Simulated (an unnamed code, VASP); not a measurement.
# Cross-check of B2O3 between VASP and the unnamed code

Wanted: the spread between two codes on one cell, functional and k mesh. The cell is taken from a series of runs on this material, whose earlier steps may have relaxed, scaled, displaced or heated it; both programs get it as it stands.

Calculated with the unnamed code; plane waves, with VASP 6.6.1 beside it; HSE06.

## 1. Set-up

The cell holds 80 atoms: 32 B and 48 O. Its edges and angles: a = 9.088 Å, b = 9.088 Å, c = 8.268 Å, α = 90.0°, β = 90.0°, γ = 61.2°. It derives from B2O3 (B2O3 (Cmc2_1)). Nearest the centre at fractional (0.497, 0.338, 0.534): B6 at 0.01 Å, O64 at 1.37 Å, O41 at 1.49 Å, O60 at 1.51 Å, O37 at 1.51 Å, B8 at 2.53 Å, B4 at 2.53 Å, B31 at 2.59 Å.

As a file:

```cif
data_structure
_symmetry_space_group_name_H-M 'P 1'
_symmetry_Int_Tables_number 1
_cell_length_a 9.0883
_cell_length_b 9.0883
_cell_length_c 8.2679
_cell_angle_alpha 90.000
_cell_angle_beta 90.000
_cell_angle_gamma 61.159
_cell_volume 598.20
loop_
_atom_site_label
_atom_site_type_symbol
_atom_site_fract_x
_atom_site_fract_y
_atom_site_fract_z
_atom_site_occupancy
B1 B 0.00400 0.16156 0.28383 1
B2 B 0.49600 0.33844 0.03383 1
B3 B 0.16156 0.00400 0.03383 1
B4 B 0.33844 0.49600 0.28383 1
B5 B 0.00400 0.16156 0.78383 1
B6 B 0.49600 0.33844 0.53383 1
B7 B 0.16156 0.00400 0.53383 1
B8 B 0.33844 0.49600 0.78383 1
B9 B 0.00400 0.66156 0.28383 1
B10 B 0.49600 0.83844 0.03383 1
B11 B 0.16156 0.50400 0.03383 1
B12 B 0.33844 0.99600 0.28383 1
B13 B 0.00400 0.66156 0.78383 1
B14 B 0.49600 0.83844 0.53383 1
B15 B 0.16156 0.50400 0.53383 1
B16 B 0.33844 0.99600 0.78383 1
B17 B 0.50400 0.16156 0.28383 1
B18 B 0.99600 0.33844 0.03383 1
B19 B 0.66156 0.00400 0.03383 1
B20 B 0.83844 0.49600 0.28383 1
B21 B 0.50400 0.16156 0.78383 1
B22 B 0.99600 0.33844 0.53383 1
B23 B 0.66156 0.00400 0.53383 1
B24 B 0.83844 0.49600 0.78383 1
B25 B 0.50400 0.66156 0.28383 1
B26 B 0.99600 0.83844 0.03383 1
B27 B 0.66156 0.50400 0.03383 1
B28 B 0.83844 0.99600 0.28383 1
B29 B 0.50400 0.66156 0.78383 1
B30 B 0.99600 0.83844 0.53383 1
B31 B 0.66156 0.50400 0.53383 1
B32 B 0.83844 0.99600 0.78383 1
O33 O 0.37972 0.12028 0.25202 1
O34 O 0.12028 0.37972 0.00202 1
O35 O 0.45910 0.32985 0.20831 1
O36 O 0.04090 0.17015 0.45831 1
O37 O 0.32985 0.45910 0.45831 1
O38 O 0.17015 0.04090 0.20831 1
O39 O 0.37972 0.12028 0.75202 1
O40 O 0.12028 0.37972 0.50202 1
O41 O 0.45910 0.32985 0.70831 1
O42 O 0.04090 0.17015 0.95831 1
O43 O 0.32985 0.45910 0.95831 1
O44 O 0.17015 0.04090 0.70831 1
O45 O 0.37972 0.62028 0.25202 1
O46 O 0.12028 0.87972 0.00202 1
O47 O 0.45910 0.82985 0.20831 1
O48 O 0.04090 0.67015 0.45831 1
O49 O 0.32985 0.95910 0.45831 1
O50 O 0.17015 0.54090 0.20831 1
O51 O 0.37972 0.62028 0.75202 1
O52 O 0.12028 0.87972 0.50202 1
O53 O 0.45910 0.82985 0.70831 1
O54 O 0.04090 0.67015 0.95831 1
O55 O 0.32985 0.95910 0.95831 1
O56 O 0.17015 0.54090 0.70831 1
O57 O 0.87972 0.12028 0.25202 1
O58 O 0.62028 0.37972 0.00202 1
O59 O 0.95910 0.32985 0.20831 1
O60 O 0.54090 0.17015 0.45831 1
O61 O 0.82985 0.45910 0.45831 1
O62 O 0.67015 0.04090 0.20831 1
O63 O 0.87972 0.12028 0.75202 1
O64 O 0.62028 0.37972 0.50202 1
O65 O 0.95910 0.32985 0.70831 1
O66 O 0.54090 0.17015 0.95831 1
O67 O 0.82985 0.45910 0.95831 1
O68 O 0.67015 0.04090 0.70831 1
O69 O 0.87972 0.62028 0.25202 1
O70 O 0.62028 0.87972 0.00202 1
O71 O 0.95910 0.82985 0.20831 1
O72 O 0.54090 0.67015 0.45831 1
O73 O 0.82985 0.95910 0.45831 1
O74 O 0.67015 0.54090 0.20831 1
O75 O 0.87972 0.62028 0.75202 1
O76 O 0.62028 0.87972 0.50202 1
O77 O 0.95910 0.82985 0.70831 1
O78 O 0.54090 0.67015 0.95831 1
O79 O 0.82985 0.95910 0.95831 1
O80 O 0.67015 0.54090 0.70831 1
```

## 2. The unnamed code: single point, HSE06

The unnamed code runs on its PAW soft_1 files.

A single point takes one fixed geometry, so differences don't come from the geometry; what else differs is listed under the comparison.

File input.yaml:

```yaml
crystal:
  checkpoint: "../q0_ideal.hrelax.run"
  host: checkpoint
basis:
  ecutwfc: 420
  xc_grid: 2
hamiltonian:
  xc: hse06
  pseudopotentials: { kind: paw, paw: { folder: soft_1 } }
kpoints:
  mp_grid: { grid: [1, 1, 1] }
scf:
  occupations: { method: fixed }
  max_iter: 60
output:
  forces: true
  charged_corrections:
    epsilon: [3.12, 2.97, 3.02]
    static_epsilon: [6.34, 6.26, 6.28]
    defect_position: [0.496865, 0.338031, 0.533844]
  eigenvalues: true
  eigenstates: { localisation: true }
  populations: true
checkpoint:
  read: "../q0_ideal.hrelax.run"
  write: "../q0_ideal.hyb.run"
  compress: false
  write_wavefunctions: true
  write_every: 100000
```

Run with:

```bash
$ dft run input.yaml --threads 8 --pin off --max-ram 17899MiB --backend cpu --events-out ev --progress --plain --runs-dir out
```

Numbers of over 12 decimals in the logs are rounded to 6 here.

Log:

```text
crystal.checkpoint: the structure is that of <dir>, a `relax` run, at its step 3: its result, under hse06 at a charge of 0 e; 80 atoms read, 0 with a starting moment; crystal.structure_sha256 for this input is
exact exchange: scf.exx.singularity resolves to wigner_seitz, which cuts the screened interaction at the faces of the exchange supercell's Wigner-Seitz cell, so that each pair interacts once, at the shortest of its separations (the periodic images that this leaves out come, for a point-like exchange hole, to about 0.031 eV on a filled level). The cut falls within the interaction's reach, and what an exchange supercel [...]
Engine: dft, aarch64-unknown-linux-gnu
Pseudopotentials: kind: paw
Pseudopotential: B, paw, valence charge 3, recommended cutoff 420 eV (normal), soft_1/B.paw
Pseudopotential: O, paw, valence charge 6, recommended cutoff 420 eV (normal), soft_1/O.paw
Functional definition: HSE06
  parameter a = 0.25
  parameter omega = 0.11/bohr
  exchange = pbe_x - a*pbe_x_sr(omega) + a*exact_x_sr(omega)
  correlation = pbe_c
davidson cushion auto → on  (no smearing: the cushion is to keep the highest requested band from converging to the state above it; pin scf.eigensolver.cushion to override)
Crystal: 80 atoms, lattice volume = 598.197 Å³
Basis set: ecut = 420 eV, 11727 PW (Γ), exchange–correlation on 128×128×120 points (8 copies of the dense FFT grid, shifted against one another)
Bands: 272, of which v1, the nominal top of the filled ones, is band 192 counted from 1 (191 counted from 0)
Symmetry: 32 space group operations
Space group: Cmc21 (ITA 36), of the structure as read, at distance tolerance 8.4e-5 Å
k-points: 1
Non-local potential: B, projectors of the file, l = 0: 2, l = 1: 2, l = 2: 1
Non-local potential: O, projectors of the file, l = 0: 2, l = 1: 2, l = 2: 1
PAW form: soft (Blöchl's): semilocal exchange-correlation on the pseudo side does not see the compensation charge
PAW frozen core: B, regenerated for the run's functional, and the local potential with it (the file was generated under x = pbe(κ = 0.804, μ = 0.219515), c = pbe(β = 0.066725))
PAW frozen core: O, regenerated for the run's functional, and the local potential with it (the file was generated under x = pbe(κ = 0.804, μ = 0.219515), c = pbe(β = 0.066725))
PAW one-centre angular grid: B, 110 points (default); XC on 64 Gauss nodes
PAW one-centre angular grid: O, 110 points (default); XC on 96 Gauss nodes
Initial density: read from a saved state, or passed on in memory by an earlier SCF of this step, an earlier step, the calling program or the single point that the run made first
Stability of the state it starts from, as read at its close in the unpolarized treatment: not read, because the functional holds exact exchange (a hybrid, or Hartree-Fock), whose exchange loop this test does not read (fock_operator)
Initial wavefunctions: those read from a saved state, or passed on in memory by an earlier step or the calling program
Functional: x = pbe(κ = 0.804, μ = 0.219515) + 0.25 (exact − pbe) at short range (hse, ω = 0.207870 Å⁻¹), c = pbe(β = 0.066725); HSE06 as pw.x's `hse` composes it (authors' and Libxc's form: `xc: wpbeh`)
Exchange kernel: α = 0.2500, screened, ω = 0.2079 Å⁻¹, Wigner–Seitz truncation, v(0) = 816.8328 eV·Å³, q-mesh 1×1×1, nearest image of the exchange supercell L = 8.27 Å, pair-density grid 54×54×48, without the augmentation charges, whose exchange is taken in its separable form (sized by the pseudopotential files, 54×54×60 at the most), smooth part of the exchange summed in real space on grids 60×60×48 (short range) and 32×32×28 (long range)
Frozen-core exchange: fock
iter 1 solved again at ethr=1.40e-12 eV; its pass at ethr=1.00e-1 eV (dr2=5.38e-9 eV) is discarded
SCF iter   1: F=—  HF=-32294.781709 eV  |F-HF|=—  |Δ(HF+E_count)|=         —  Δρ=5.02e-6  dr2=4.81e-8  ethr=3.46e-12 (applied; sched 1.40e-12)  ⟨swp⟩=12.0  Hψ=1945  notcnv=0  reapply=1
[...]
atom   2  B      0.01593355    -0.01539551    -0.00691719
  atom   3  B     -0.01593355    -0.01539551    -0.00691719
  atom   4  B      0.01593355     0.01539551    -0.00691719
  atom   5  O     -0.00000000    -0.00018887     0.00709497
  atom   6  O     -0.00000000     0.00018887     0.00709497
  atom   7  O     -0.01371625    -0.02047090     0.00338151
  atom   8  O      0.01371625     0.02047090     0.00338151
  atom   9  O     -0.01371625     0.02047090     0.00338151
  atom  10  O      0.01371625    -0.02047090     0.00338151
  atom  11  B     -0.01593355     0.01539551    -0.00691719
  atom  12  B      0.01593355    -0.01539551    -0.00691719
  atom  13  B     -0.01593355    -0.01539551    -0.00691719
  atom  14  B      0.01593355     0.01539551    -0.00691719
  atom  15  O      0.00000000    -0.00018887     0.00709497
  atom  16  O     -0.00000000     0.00018887     0.00709497
  atom  17  O     -0.01371625    -0.02047090     0.00338151
  atom  18  O      0.01371625     0.02047090     0.00338151
  atom  19  O     -0.01371625     0.02047090     0.00338151
  atom  20  O      0.01371625    -0.02047090     0.00338151
  atom  21  B     -0.01593355     0.01539551    -0.00691719
  atom  22  B      0.01593355    -0.01539551    -0.00691719
  atom  23  B     -0.01593355    -0.01539551    -0.00691719
  atom  24  B      0.01593355     0.01539551    -0.00691719
  atom  25  O     -0.00000000    -0.00018887     0.00709497
[...]
atom  73  B     -0.01593355    -0.01539551    -0.00691719
  atom  74  B      0.01593355     0.01539551    -0.00691719
  atom  75  O     -0.00000000    -0.00018887     0.00709497
  atom  76  O     -0.00000000     0.00018887     0.00709497
  atom  77  O     -0.01371625    -0.02047090     0.00338151
  atom  78  O      0.01371625     0.02047090     0.00338151
  atom  79  O     -0.01371625     0.02047090     0.00338151
  atom  80  O      0.01371625    -0.02047090     0.00338151
  max |Σ_I F_I| component: 3.78e-4 eV/Å
--- Band table (eV) ---
  k-point 0: bands = [... 188 lower, 4.2282, 4.2473, 4.4142, 4.4142, 15.0935, 15.6007, 15.6007, 15.8650, ... 76 higher]
--- Löwdin populations: 80 sites ---
  site symbol       q [e]
     0      B      2.3447
     1      B      2.3447
     2      B      2.3447
     3      B      2.3447
     4      O      6.4410
     5      O      6.4410
     6      O      6.3438
     7      O      6.3438
     8      O      6.3438
     9      O      6.3438
    10      B      2.3447
    11      B      2.3447
    12      B      2.3447
    13      B      2.3447
    14      O      6.4410
    15      O      6.4410
    16      O      6.3438
    17      O      6.3438
    18      O      6.3438
    19      O      6.3438
    20      B      2.3447
    21      B      2.3447
    22      B      2.3447
    23      B      2.3447
[...]
72      B      2.3447
    73      B      2.3447
    74      O      6.4410
    75      O      6.4410
    76      O      6.3438
    77      O      6.3438
    78      O      6.3438
    79      O      6.3438
  spilling = 0.007589 (of n_electrons = 384.000000)
```

It took 25 s on 8 threads of Arm Neoverse V2, shared host; peak memory 2 GiB.

## 3. VASP: single point, HSE06

The same cell, functional and mesh now go to VASP, with its own data sets.

Lines of VASP's logs that name or quote its potential files are left out.

The run reads the wave functions of an earlier VASP run, which isn't shown here.

File INCAR:

```
SYSTEM = B2O3
PREC = Accurate
ENCUT = 520
EDIFF = 1E-06
NELM = 100
ISMEAR = 0
SIGMA = 0.01
LREAL = Auto
ALGO = Normal
LHFCALC = .TRUE.
AEXX = 0.25
GGA = PE
HFSCREEN = 0.208
LASPH = .TRUE.
NBANDS = 248
PRECFOCK = Fast
LORBIT = 11
LWAVE = .FALSE.
LCHARG = .FALSE.
ISIF = 2
```

File POSCAR:

```
B2O3
1.0
    7.8243668607     -4.6235144110      0.0000000000
    7.8243668607      4.6235144110      0.0000000000
    0.0000000000      0.0000000000      8.2678537548
B O
32 48
Direct
    0.0039991456      0.1615607963      0.2838279605
    0.4960008544      0.3384392037      0.0338279605
    0.1615607963      0.0039991456      0.0338279605
    0.3384392037      0.4960008544      0.2838279605
    0.0039991456      0.1615607963      0.7838279605
    0.4960008544      0.3384392037      0.5338279605
    0.1615607963      0.0039991456      0.5338279605
    0.3384392037      0.4960008544      0.7838279605
    0.0039991456      0.6615607963      0.2838279605
    0.4960008544      0.8384392037      0.0338279605
    0.1615607963      0.5039991456      0.0338279605
    0.3384392037      0.9960008544      0.2838279605
    0.0039991456      0.6615607963      0.7838279605
    0.4960008544      0.8384392037      0.5338279605
    0.1615607963      0.5039991456      0.5338279605
    0.3384392037      0.9960008544      0.7838279605
    0.5039991456      0.1615607963      0.2838279605
    0.9960008544      0.3384392037      0.0338279605
    0.6615607963      0.0039991456      0.0338279605
    0.8384392037      0.4960008544      0.2838279605
    0.5039991456      0.1615607963      0.7838279605
    0.9960008544      0.3384392037      0.5338279605
    0.6615607963      0.0039991456      0.5338279605
    0.8384392037      0.4960008544      0.7838279605
    0.5039991456      0.6615607963      0.2838279605
    0.9960008544      0.8384392037      0.0338279605
    0.6615607963      0.5039991456      0.0338279605
    0.8384392037      0.9960008544      0.2838279605
    0.5039991456      0.6615607963      0.7838279605
    0.9960008544      0.8384392037      0.5338279605
    0.6615607963      0.5039991456      0.5338279605
    0.8384392037      0.9960008544      0.7838279605
    0.3797208318      0.1202791682      0.2520186024
    0.1202791682      0.3797208318      0.0020186024
    0.4590951638      0.3298451021      0.2083137383
    0.0409048362      0.1701548979      0.4583137383
    0.3298451021      0.4590951638      0.4583137383
    0.1701548979      0.0409048362      0.2083137383
    0.3797208318      0.1202791682      0.7520186024
    0.1202791682      0.3797208318      0.5020186024
    0.4590951638      0.3298451021      0.7083137383
    0.0409048362      0.1701548979      0.9583137383
    0.3298451021      0.4590951638      0.9583137383
    0.1701548979      0.0409048362      0.7083137383
    0.3797208318      0.6202791682      0.2520186024
    0.1202791682      0.8797208318      0.0020186024
    0.4590951638      0.8298451021      0.2083137383
    0.0409048362      0.6701548979      0.4583137383
    0.3298451021      0.9590951638      0.4583137383
    0.1701548979      0.5409048362      0.2083137383
    0.3797208318      0.6202791682      0.7520186024
    0.1202791682      0.8797208318      0.5020186024
    0.4590951638      0.8298451021      0.7083137383
    0.0409048362      0.6701548979      0.9583137383
    0.3298451021      0.9590951638      0.9583137383
    0.1701548979      0.5409048362      0.7083137383
    0.8797208318      0.1202791682      0.2520186024
    0.6202791682      0.3797208318      0.0020186024
    0.9590951638      0.3298451021      0.2083137383
    0.5409048362      0.1701548979      0.4583137383
    0.8298451021      0.4590951638      0.4583137383
    0.6701548979      0.0409048362      0.2083137383
    0.8797208318      0.1202791682      0.7520186024
    0.6202791682      0.3797208318      0.5020186024
    0.9590951638      0.3298451021      0.7083137383
    0.5409048362      0.1701548979      0.9583137383
    0.8298451021      0.4590951638      0.9583137383
    0.6701548979      0.0409048362      0.7083137383
    0.8797208318      0.6202791682      0.2520186024
    0.6202791682      0.8797208318      0.0020186024
    0.9590951638      0.8298451021      0.2083137383
    0.5409048362      0.6701548979      0.4583137383
    0.8298451021      0.9590951638      0.4583137383
    0.6701548979      0.5409048362      0.2083137383
    0.8797208318      0.6202791682      0.7520186024
    0.6202791682      0.8797208318      0.5020186024
    0.9590951638      0.8298451021      0.7083137383
    0.5409048362      0.6701548979      0.9583137383
    0.8298451021      0.9590951638      0.9583137383
    0.6701548979      0.5409048362      0.7083137383
```

File KPOINTS:

```
Automatic mesh
0
Gamma
1 1 1
0 0 0
```

The projector-augmented-wave data sets are B and O (PBE family, release 64).

Run with:

```bash
$ export OMP_NUM_THREADS=3
$ mpirun -np 1 vasp_gam
```

Log:

```text
[banner, memory and clock lines left out]
running    1 mpi-ranks, on    1 nodes
[...]
Offloading initialized ...    1 GPUs detected
[...]
LDA part: xc-table for (Slater+PW92), standard interpolation
 found WAVECAR, reading the header
 POSCAR, INCAR and KPOINTS ok, starting setup
[...]
reading WAVECAR
 the WAVECAR file was read successfully
 initial charge from wavefunction
 entering main loop
       N       E                     dE             d eps       ncg     rms          rms(c)
DAV:   1    -0.773637493563E+03   -0.77364E+03   -0.10942E+01   560   0.937E+00    0.263E+00
DAV:   2    -0.773702114192E+03   -0.64621E-01   -0.35869E-01   592   0.132E+00    0.172E+00
DAV:   3    -0.773663145380E+03    0.38969E-01   -0.43883E-02   592   0.464E-01    0.982E-01
DAV:   4    -0.773655663941E+03    0.74814E-02   -0.14987E-02   576   0.248E-01    0.582E-01
[...]
DAV:   9    -0.773652850282E+03    0.11725E-04   -0.93234E-06   584   0.898E-03    0.359E-02
DAV:  10    -0.773652847682E+03    0.26004E-05   -0.23756E-06   392   0.479E-03    0.214E-02
DAV:  11    -0.773652847404E+03    0.27713E-06   -0.10699E-06   344   0.342E-03
   1 F= -.77365285E+03 E0= -.77365285E+03  d E =-.257035E-25
```

From OUTCAR (step 3):

```text
  FREE ENERGIE OF THE ION-ELECTRON SYSTEM (eV)
  ---------------------------------------------------
  free  energy   TOTEN  =      -773.6528474045 eV

  energy  without entropy=     -773.6528474045  energy(sigma->0) =     -773.65284740
```

The run ends at a pressure of -0.94 GPa, with forces up to 0.043 eV/Å.

## 4. Differences

Known differences besides the potentials themselves: exact exchange at q = 0 is treated differently, which shows on coarse meshes; VASP keeps PBE cores, the unnamed code makes them for the functional; fixed occupations in the unnamed code, narrow Gaussian smearing in VASP; the cutoff is 420 eV in the unnamed code and 520 eV in VASP (PREC = Accurate, projectors in real space); VASP takes a coarser grid for exact exchange (PRECFOCK = Fast). Total energies have different zeros and are not compared.

Both answers:

```csv
quantity,unnamed code,VASP,difference
gap on the k mesh (eV),10.679,10.683,-0.004
```

Forces on 7 of the 80 atoms, those with the largest forces and the largest differences (eV/Å; atoms numbered as in POSCAR):

```csv
atom,"unnamed code x, y, z","VASP x, y, z"
B1,"-0.016, 0.015, -0.007","0.013, 0.037, -0.017"
B2,"0.016, -0.015, -0.007","-0.013, -0.037, -0.017"
B3,"-0.016, -0.015, -0.007","0.013, -0.037, -0.017"
B4,"0.016, 0.015, -0.007","-0.013, 0.037, -0.017"
B5,"-0.016, 0.015, -0.007","0.013, 0.037, -0.017"
B6,"0.016, -0.015, -0.007","-0.013, -0.037, -0.017"
B7,"-0.016, -0.015, -0.007","0.013, -0.037, -0.017"
```

The forces differ by 15 meV/Å r.m.s., which is 77.1 % of the r.m.s. force of 0.020 eV/Å (both taken over all components). A gap on the mesh is an upper bound, since the band edges may lie between its points.

## 5. Outcome

- r.m.s. force difference (single point, HSE06): 15 meV/Å

The r.m.s. force difference is 15 meV/Å (single point, HSE06), beyond the 12 meV/Å picked in this series as the mark of a large difference. What causes the difference of the single point, HSE06 pair stays open here. How closely two codes agree says nothing of how well the functional describes the real material.

[Lines on the potential files, build, host, timing and source positions are cut from VASP's logs without a mark.]

[Logs are printed without paths, hosts, clocks, repeated set-up lines and the standing remarks that a program may print on its own settings, such as how far it seeks lower states.]

[Hosts, paths, dates, database ids (printed as entryN), source tags and the programs' standing remarks are cut or masked in the printed files.]

[VASP runs that did not converge can be left out without a line of their own.]
